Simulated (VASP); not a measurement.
Cost and result of VASP (PAW) for the lattice constant a of Sn (diamond). Static lattice. The cost counts the five points of the equation of state, each on the mesh and cut-off of its row, so the ratios hold those differences too. With PBE it took about 2 core-minutes. The timings are rough (shared machines, no repeats); factors under 2 mean little.

Measured: 6.477 Å at 0 K (as given by Daniel Mejia-Rodriguez et al., Physical Review B (2018), arXiv:1807.09216; static lattice: zero-point anharmonic expansion removed).

```json
[
 {"level": "LDA", "k-mesh": "10×10×10", "cut-off (eV)": "520", "lattice constant a (Å)": "6.475", "error (%)": "-0.0", "cost over PBE": "within a factor of 2"},
 {"level": "PBEsol", "k-mesh": "10×10×10", "cut-off (eV)": "520", "lattice constant a (Å)": "6.539", "error (%)": "+1.0", "cost over PBE": "within a factor of 2"},
 {"level": "PBE", "k-mesh": "10×10×10", "cut-off (eV)": "520", "lattice constant a (Å)": "6.656", "error (%)": "+2.8", "cost over PBE": "reference"},
 {"level": "r2SCAN", "k-mesh": "10×10×10", "cut-off (eV)": "520", "lattice constant a (Å)": "6.568", "error (%)": "+1.4", "cost over PBE": "about 5 times"},
 {"level": "SCAN", "k-mesh": "10×10×10", "cut-off (eV)": "520", "lattice constant a (Å)": "___", "error (%)": "___", "cost over PBE": "___"}
]
```

Task: Complete the blanks.

Result: 
- SCAN, lattice constant a (Å): 6.552
- SCAN, error (%): +1.2
- SCAN, cost over PBE: about 10 times

Left out are levels that failed, ran on another kind of processor or have no fit band path; at most nine are shown.

The compound is Sn in the diamond structure, grey tin, stable below 13 °C.
